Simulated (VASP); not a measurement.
# B7W3 in VASP: a series of runs

B7W3 is run at these levels: PBEsol; tasks: single point.

All numbers are computed with VASP 6.6.1; they aren't measurements. Logs are shortened: lines on timing, memory, paths and dates and some standing lists are left out, and cuts for length are marked.

## (1) The cell of the first run

The cell holds a slab with vacuum, 10 atoms: a = 3.010 Å, b = 3.317 Å, c = 25.951 Å, α = 90.00°, β = 90.00°, γ = 90.00°.

## (2) Single point, PBEsol

The input, INCAR:

```
  ALGO = Normal
  DIPOL = 0.5 0.5 0.480
  EDIFF = 1E-6
  ENCUT = 520
  GGA = PS
  IDIPOL = 3
  ISIF = 2
  ISMEAR = 0
  LASPH = T
  LCHARG = F
  LDIPOL = T
  LREAL = F
  LWAVE = F
  NBANDS = 42
  NELM = 100
  PREC = Accurate
  SIGMA = 0.1
```

The input, KPOINTS:

```
k-points
0
Gamma
  10 9 1
```

The input, POSCAR:

```
B7W3
1.0
    3.0098682810      0.0000000000      0.0000000000
    0.0000000000      3.3167931255      0.0000000000
    0.0000000000      0.0000000000     25.9509930490
B W
7 3
Direct
    0.0000000000      0.5000000000      0.3275404523
    0.0000000000      0.5000000000      0.3945031407
    0.5000000000      0.5000000000      0.4279844849
    0.5000000000      0.5000000000      0.4946001656
    0.0000000000      0.5000000000      0.5282186403
    0.0000000000      0.5000000000      0.5932827910
    0.0000000000      0.5000000000      0.6553155784
    0.5000000000      0.0000000000      0.3610217965
    0.0000000000      0.0000000000      0.4617998462
    0.5000000000      0.0000000000      0.5591109468
```

Potentials or basis: VASP PAW PBE potentials, release 64 (B, W_sv).

Launch:

```bash
$ cat potpaw_PBE.64/B/POTCAR potpaw_PBE.64/W_sv/POTCAR > POTCAR
$ mpirun -np 1 vasp_std > vasp.out
```

OUTCAR:

```text
EDIFF = 1E-6
   ENCUT = 520
   GGA = PS
   ISIF = 2
   ISMEAR = 0
   LASPH = T
   LREAL = F
   NELM = 100
   PREC = Accurate

 ion  position               nearest neighbor table
   1  0.000  0.500  0.328-   2 1.74   8 2.40   8 2.40   8 2.40   8 2.40
   2  0.000  0.500  0.395-   1 1.74   3 1.74   3 1.74   8 2.40   8 2.40   8 2.40   8 2.40   9 2.41
                             9 2.41
   3  0.500  0.500  0.428-   4 1.73   2 1.74   2 1.74   8 2.40   8 2.40   9 2.41   9 2.41   9 2.41
                             9 2.41
   4  0.500  0.500  0.495-   3 1.73   5 1.74   5 1.74  10 2.36  10 2.36   9 2.40   9 2.40   9 2.40
                             9 2.40
   5  0.000  0.500  0.528-   6 1.69   4 1.74   4 1.74  10 2.38  10 2.38  10 2.38  10 2.38   9 2.39
                             9 2.39
   6  0.000  0.500  0.593-   7 1.61   5 1.69  10 2.41  10 2.41  10 2.41  10 2.41
   7  0.000  0.500  0.655-   6 1.61
   8  0.500  0.000  0.361-   3 2.40   3 2.40   1 2.40   1 2.40   1 2.40   1 2.40   2 2.40   2 2.40
                             2 2.40   2 2.40   9 3.02   9 3.02
   9  0.000  0.000  0.462-   5 2.39   5 2.39   4 2.40   4 2.40   4 2.40   4 2.40   3 2.41   3 2.41
                             3 2.41   3 2.41   2 2.41   2 2.41  10 2.94  10 2.94   8 3.02   8 3.02
  10  0.500  0.000  0.559-   4 2.36   4 2.36   5 2.38   5 2.38   5 2.38   5 2.38   6 2.41   6 2.41
                             6 2.41   6 2.41   9 2.94   9 2.94

  LATTYP: Found a simple orthorhombic cell.
 ALAT       =     3.0098682810
 B/A-ratio  =     1.1019728493
 C/A-ratio  =     8.6219696765

  Lattice vectors:

 A1 = (   3.0098682810,   0.0000000000,   0.0000000000)
 A2 = (   0.0000000000,   3.3167931255,   0.0000000000)
 A3 = (   0.0000000000,   0.0000000000,  25.9509930490)

Analysis of symmetry for initial positions (statically):
=====================================================================
 Subroutine PRICEL returns:
 Original cell was already a primitive cell.

 Routine SETGRP: Setting up the symmetry group for a
 simple orthorhombic supercell.

 Subroutine GETGRP returns: Found  4 space group operations
 (whereof  4 operations were pure point group operations)
 out of a pool of  8 trial point group operations.

The static configuration has the point symmetry C_2v.

Analysis of symmetry for dynamics (positions and initial velocities):
=====================================================================
 Subroutine PRICEL returns:
 Original cell was already a primitive cell.

 Routine SETGRP: Setting up the symmetry group for a
 simple orthorhombic supercell.

 Subroutine GETGRP returns: Found  4 space group operations
 (whereof  4 operations were pure point group operations)
 out of a pool of  8 trial point group operations.

The dynamic configuration has the point symmetry C_2v.

 Subroutine INISYM returns: Found  4 space group operations
 (whereof  4 operations are pure point group operations),
 and found     1 'primitive' translations

----------------------------------------------------------------------------------------

                                     Primitive cell

  volume of cell :     259.0716

  direct lattice vectors                    reciprocal lattice vectors
     3.009868281  0.000000000  0.000000000     0.332240453  0.000000000  0.000000000
     0.000000000  3.316793125  0.000000000     0.000000000  0.301496042  0.000000000
     0.000000000  0.000000000 25.950993049     0.000000000  0.000000000  0.038534171

  length of vectors
     3.009868281  3.316793125 25.950993049     0.332240453  0.301496042  0.038534171

  position of ions in fractional coordinates (direct lattice)
     0.000000000  0.500000000  0.327540452
     0.000000000  0.500000000  0.394503141
     0.500000000  0.500000000  0.427984485
     0.500000000  0.500000000  0.494600166
     0.000000000  0.500000000  0.528218640
     0.000000000  0.500000000  0.593282791
     0.000000000  0.500000000  0.655315578
     0.500000000  0.000000000  0.361021796
     0.000000000  0.000000000  0.461799846
     0.500000000  0.000000000  0.559110947

  ion indices of the primitive-cell ions
   primitive index   ion index
                 1           1
                 2           2
                 3           3
                 4           4
                 5           5
                 6           6
                 7           7
                 8           8
                 9           9
                10          10

----------------------------------------------------------------------------------------

 KPOINTS: k-points

Automatic generation of k-mesh.
 Grid dimensions read from file:
 generate k-points for:   10    9    1

 Generating k-lattice:

  Cartesian coordinates                     Fractional coordinates (reciprocal lattice)
     0.033224045  0.000000000  0.000000000     0.100000000  0.000000000  0.000000000
     0.000000000  0.033499560  0.000000000     0.000000000  0.111111111  0.000000000
     0.000000000  0.000000000  0.038534171     0.000000000  0.000000000  1.000000000

  Length of vectors
     0.033224045  0.033499560  0.038534171

  Shift w.r.t. Gamma in fractional coordinates (k-lattice)
     0.000000000  0.000000000  0.000000000

 Subroutine IBZKPT returns following result:
 ===========================================

 Found     30 irreducible k-points:

 Following reciprocal coordinates:
            Coordinates               Weight
  0.000000  0.000000  0.000000      1.000000
  0.100000  0.000000  0.000000      2.000000
  0.200000  0.000000  0.000000      2.000000
  0.300000  0.000000  0.000000      2.000000
  0.400000  0.000000  0.000000      2.000000
  0.500000  0.000000  0.000000      1.000000
[... 16 lines left out ...]
  0.400000  0.333333  0.000000      4.000000
  0.500000  0.333333  0.000000      2.000000
 [... further k-points ...]
   k-points           NKPTS =     30   k-points in BZ     NKDIM =     30   number of bands    NBANDS=     42
   number of dos      NEDOS =    301   number of ions     NIONS =     10
   total plane-waves  NPLWV = 131712
   dimension x,y,z NGX =    24 NGY =   28 NGZ =  196
   dimension x,y,z NGXF=    48 NGYF=   56 NGZF=  392
   ions per type =               7   3
   NGX,Y,Z   is equivalent  to a cutoff of  13.26, 14.03, 12.56 a.u.
   NGXF,Y,Z  is equivalent  to a cutoff of  26.51, 28.07, 25.11 a.u.
 SYSTEM =  unknown system
   PREC   = accura    normal or accurate (medium, high low for compatibility)
   ISTART =      0    job   : 0-new  1-cont  2-samecut
   ICHARG =      2    charge: 1-file 2-atom 10-const
   ISPIN  =      1    spin polarized calculation?
   LNONCOLLINEAR =      F non collinear calculations
   LSORBIT =      F    spin-orbit coupling
   LASPH  =      T    aspherical Exc in radial PAW
   ENCUT  =  520.0 eV  38.22 Ry    6.18 a.u.   5.60  6.17 48.25*2*pi/ulx,y,z
   NELM   =    100;   NELMIN=  2; NELMDL= -5     # of ELM steps
   EDIFF  = 0.1E-05   stopping-criterion for ELM
   LREAL  =      F    real-space projection
   EDIFFG = 0.1E-04   stopping-criterion for IOM
   NSW    =      0    number of steps for IOM
   IBRION =     -1    ionic relax: 0-MD 1-quasi-New 2-CG
   NFREE  =      0    steps in history (QN), initial steepest desc. (CG)
   ISIF   =      2    stress and relaxation
   ISYM   =      2    0-nonsym 1-usesym 2-fastsym
   POTIM  = 0.5000    time-step for ionic-motion
   TEBEG  =    0.0;   TEEND  =   0.0 temperature during run
   PSTRESS=    0.0 pullay stress
   NELECT =      63.0000    total number of electrons
   NUPDOWN=      -1.0000    fix difference up-down
   EMIN   =  10.00;   EMAX   =-10.00  energy-range for DOS
   EFERMI =   0.00;   METHOD = LEGACY
   ISMEAR =     0;   SIGMA  =   0.10  broadening in eV -4-tet -1-fermi 0-gaus
   EFERMI_NEDOS =   21; number of points for ismear=-14 and -15
   IALGO  =     38    algorithm
   IMIX   =      4    mixing-type and parameters
     AMIX     =   0.40;   BMIX     =  1.00
     AMIX_MAG =   1.60;   BMIX_MAG =  1.00
  volume/ion in A,a.u.               =      25.91       174.83
  Fermi-wavevector in a.u.,A,eV,Ry     =   1.021837  1.930992 14.206542  1.044151
  Thomas-Fermi vector in A             =   2.155484
   LORBIT       =      0    0 simple, 1 ext, 2 COOP (PROOUT), +10 PAW based schemes
   GGA     = PS    functional components
   LHFCALC =     F    Hartree Fock is set to
   AEXX    =    0.0000 exact exchange contribution
   IVDW    =     0    specifies the selected vdW correction
   LEPSILON=     F    determine dielectric tensor
   LRPA    =     F    only Hartree local field effects (RPA)
 non-spin polarized calculation
 Gauss-broadening in eV      SIGMA  =   0.10
  energy-cutoff  :      520.00
  volume of cell :      259.07
 maximum number of plane-waves:      7019
 NGX is ok and might be reduce to    24
   NGX = 11   NGY = 13   NGZ = 97

 dipolmoment           0.000000      0.000000     -0.013849 electrons x Angstroem

 number of electron      62.9999995 magnetization

 dipolmoment           0.000000      0.000000      0.052488 electrons x Angstroem

 Free energy of the ion-electron system (eV)
  ---------------------------------------------------
  ext. energy  EPLUGINS =         0.00000000
  ---------------------------------------------------
  free energy    TOTEN  =       -85.07075519 eV

  energy without entropy =      -85.03875982  energy(sigma->0) =      -85.05475750

 E-fermi :  -0.1675     XC(G=0):  -5.5181

 val. band max:       -0.1944452253   @ k =   0.1000   0.4444   0.0000
 cond. band min:      -0.1610745130   @ k =   0.2000   0.1111   0.0000
 fundamental gap:      0.0333707124
 Fermi energy:        -0.1674789467

 k-point     1 :       0.0000    0.0000    0.0000
  band No.  band energies     occupation
      1     -75.2117      2.00000
      2     -75.0378      2.00000
      3     -74.9955      2.00000
      4     -39.6367      2.00000
      5     -39.5354      2.00000
      6     -39.3138      2.00000
[... 1069 lines left out ...]
     41       3.9300      0.00000
     42       4.3353      0.00000

 [... further k-points ...]

------------------------ aborting loop because EDIFF is reached ----------------------------------------

 vacuum level on the upper side and lower side of the slab       (xc-potential included)         0.267        -0.689

  FORCE on cell =-STRESS in cart. coord.  units (eV):
  Direction    XX          YY          ZZ          XY          YZ          ZX
  --------------------------------------------------------------------------------------
  -------------------------------------------------------------------------------------
  Total       -6.9609179    -12.6597749      0.1705451      0.0000000      0.0000000      0.0000000
  in kB      -43.0484219    -78.2918777      1.0547024      0.0000000      0.0000000      0.0000000
  external PRESSURE =     -40.0951991 kB  Pullay stress =       0.0000000 kB

 VOLUME and BASIS-vectors are now :
 -----------------------------------------------------------------------------
  energy-cutoff  :      520.00
  volume of cell :      259.07
      direct lattice vectors                 reciprocal lattice vectors
     3.009868281  0.000000000  0.000000000     0.332240453  0.000000000  0.000000000
     0.000000000  3.316793125  0.000000000     0.000000000  0.301496042  0.000000000
     0.000000000  0.000000000 25.950993049     0.000000000  0.000000000  0.038534171

 POSITION                                       TOTAL-FORCE (eV/Angst)
 -----------------------------------------------------------------------------------
      0.00000      1.65840      8.50000         0.000000      0.000000      0.407382
      0.00000      1.65840     10.23775         0.000000      0.000000     -0.020392
      1.50493      1.65840     11.10662         0.000000      0.000000      0.113773
      1.50493      1.65840     12.83537         0.000000      0.000000     -0.021961
      0.00000      1.65840     13.70780         0.000000      0.000000      0.026082
      0.00000      1.65840     15.39628         0.000000      0.000000      0.000854
      0.00000      1.65840     17.00609         0.000000      0.000000      0.029667
      1.50493      0.00000      9.36887         0.000000      0.000000     -0.557840
      0.00000      0.00000     11.98416         0.000000      0.000000     -0.010520
      1.50493      0.00000     14.50948         0.000000      0.000000      0.032955
 -----------------------------------------------------------------------------------
    total drift:                                0.000000      0.000000      0.000223

  FREE ENERGIE OF THE ION-ELECTRON SYSTEM (eV)
  ---------------------------------------------------
  free  energy   TOTEN  =       -85.0707551851 eV

  energy  without entropy=      -85.0387598236  energy(sigma->0) =      -85.05475750

 vacuum level on the upper side and lower side of the slab         6.221         5.268
```

Run time: 22 min. Hardware: 1 thread of Intel Xeon 8259CL, shared host; peak memory 0.48 GiB.

Results:

```yaml
Free_energy: -85.0708 eV
Largest_force: 0.558 eV/Å
Band_gap_on_the_k_mesh: zero (an odd number of electrons rules out a gap without spin polarisation)
```

Forces in eV/Å, atoms in the order of the input:
```
B    0.000  0.000  0.407
B    0.000  0.000 -0.020
B    0.000  0.000  0.114
B    0.000  0.000 -0.022
B    0.000  0.000  0.026
B    0.000  0.000  0.001
B    0.000  0.000  0.030
W    0.000  0.000 -0.558
W    0.000  0.000 -0.011
W    0.000  0.000  0.033
```

Levels at points of the mesh, in eV from the Fermi level:
```csv
k point,band 30,band 31,band 32,band 33,band 34,band 35
"(0.00, 0.00, 0.00)",-0.40,-0.33,0.09,0.27,0.56,0.62
"(0.50, 0.00, 0.00)",-1.66,-1.16,-0.28,-0.15,0.74,1.14
```

Caveat: the PAW data sets were made with another functional, which shifts forces and pressure a little; spin-orbit coupling is left out, which moves the levels of the heavy elements; an odd number of electrons without spin polarisation forces a metal; a magnetic or distorted state may lie lower.

(Continued in part 2 of 2.)

The gap in the log of VASP goes by the Fermi energy; the results here count the filled bands.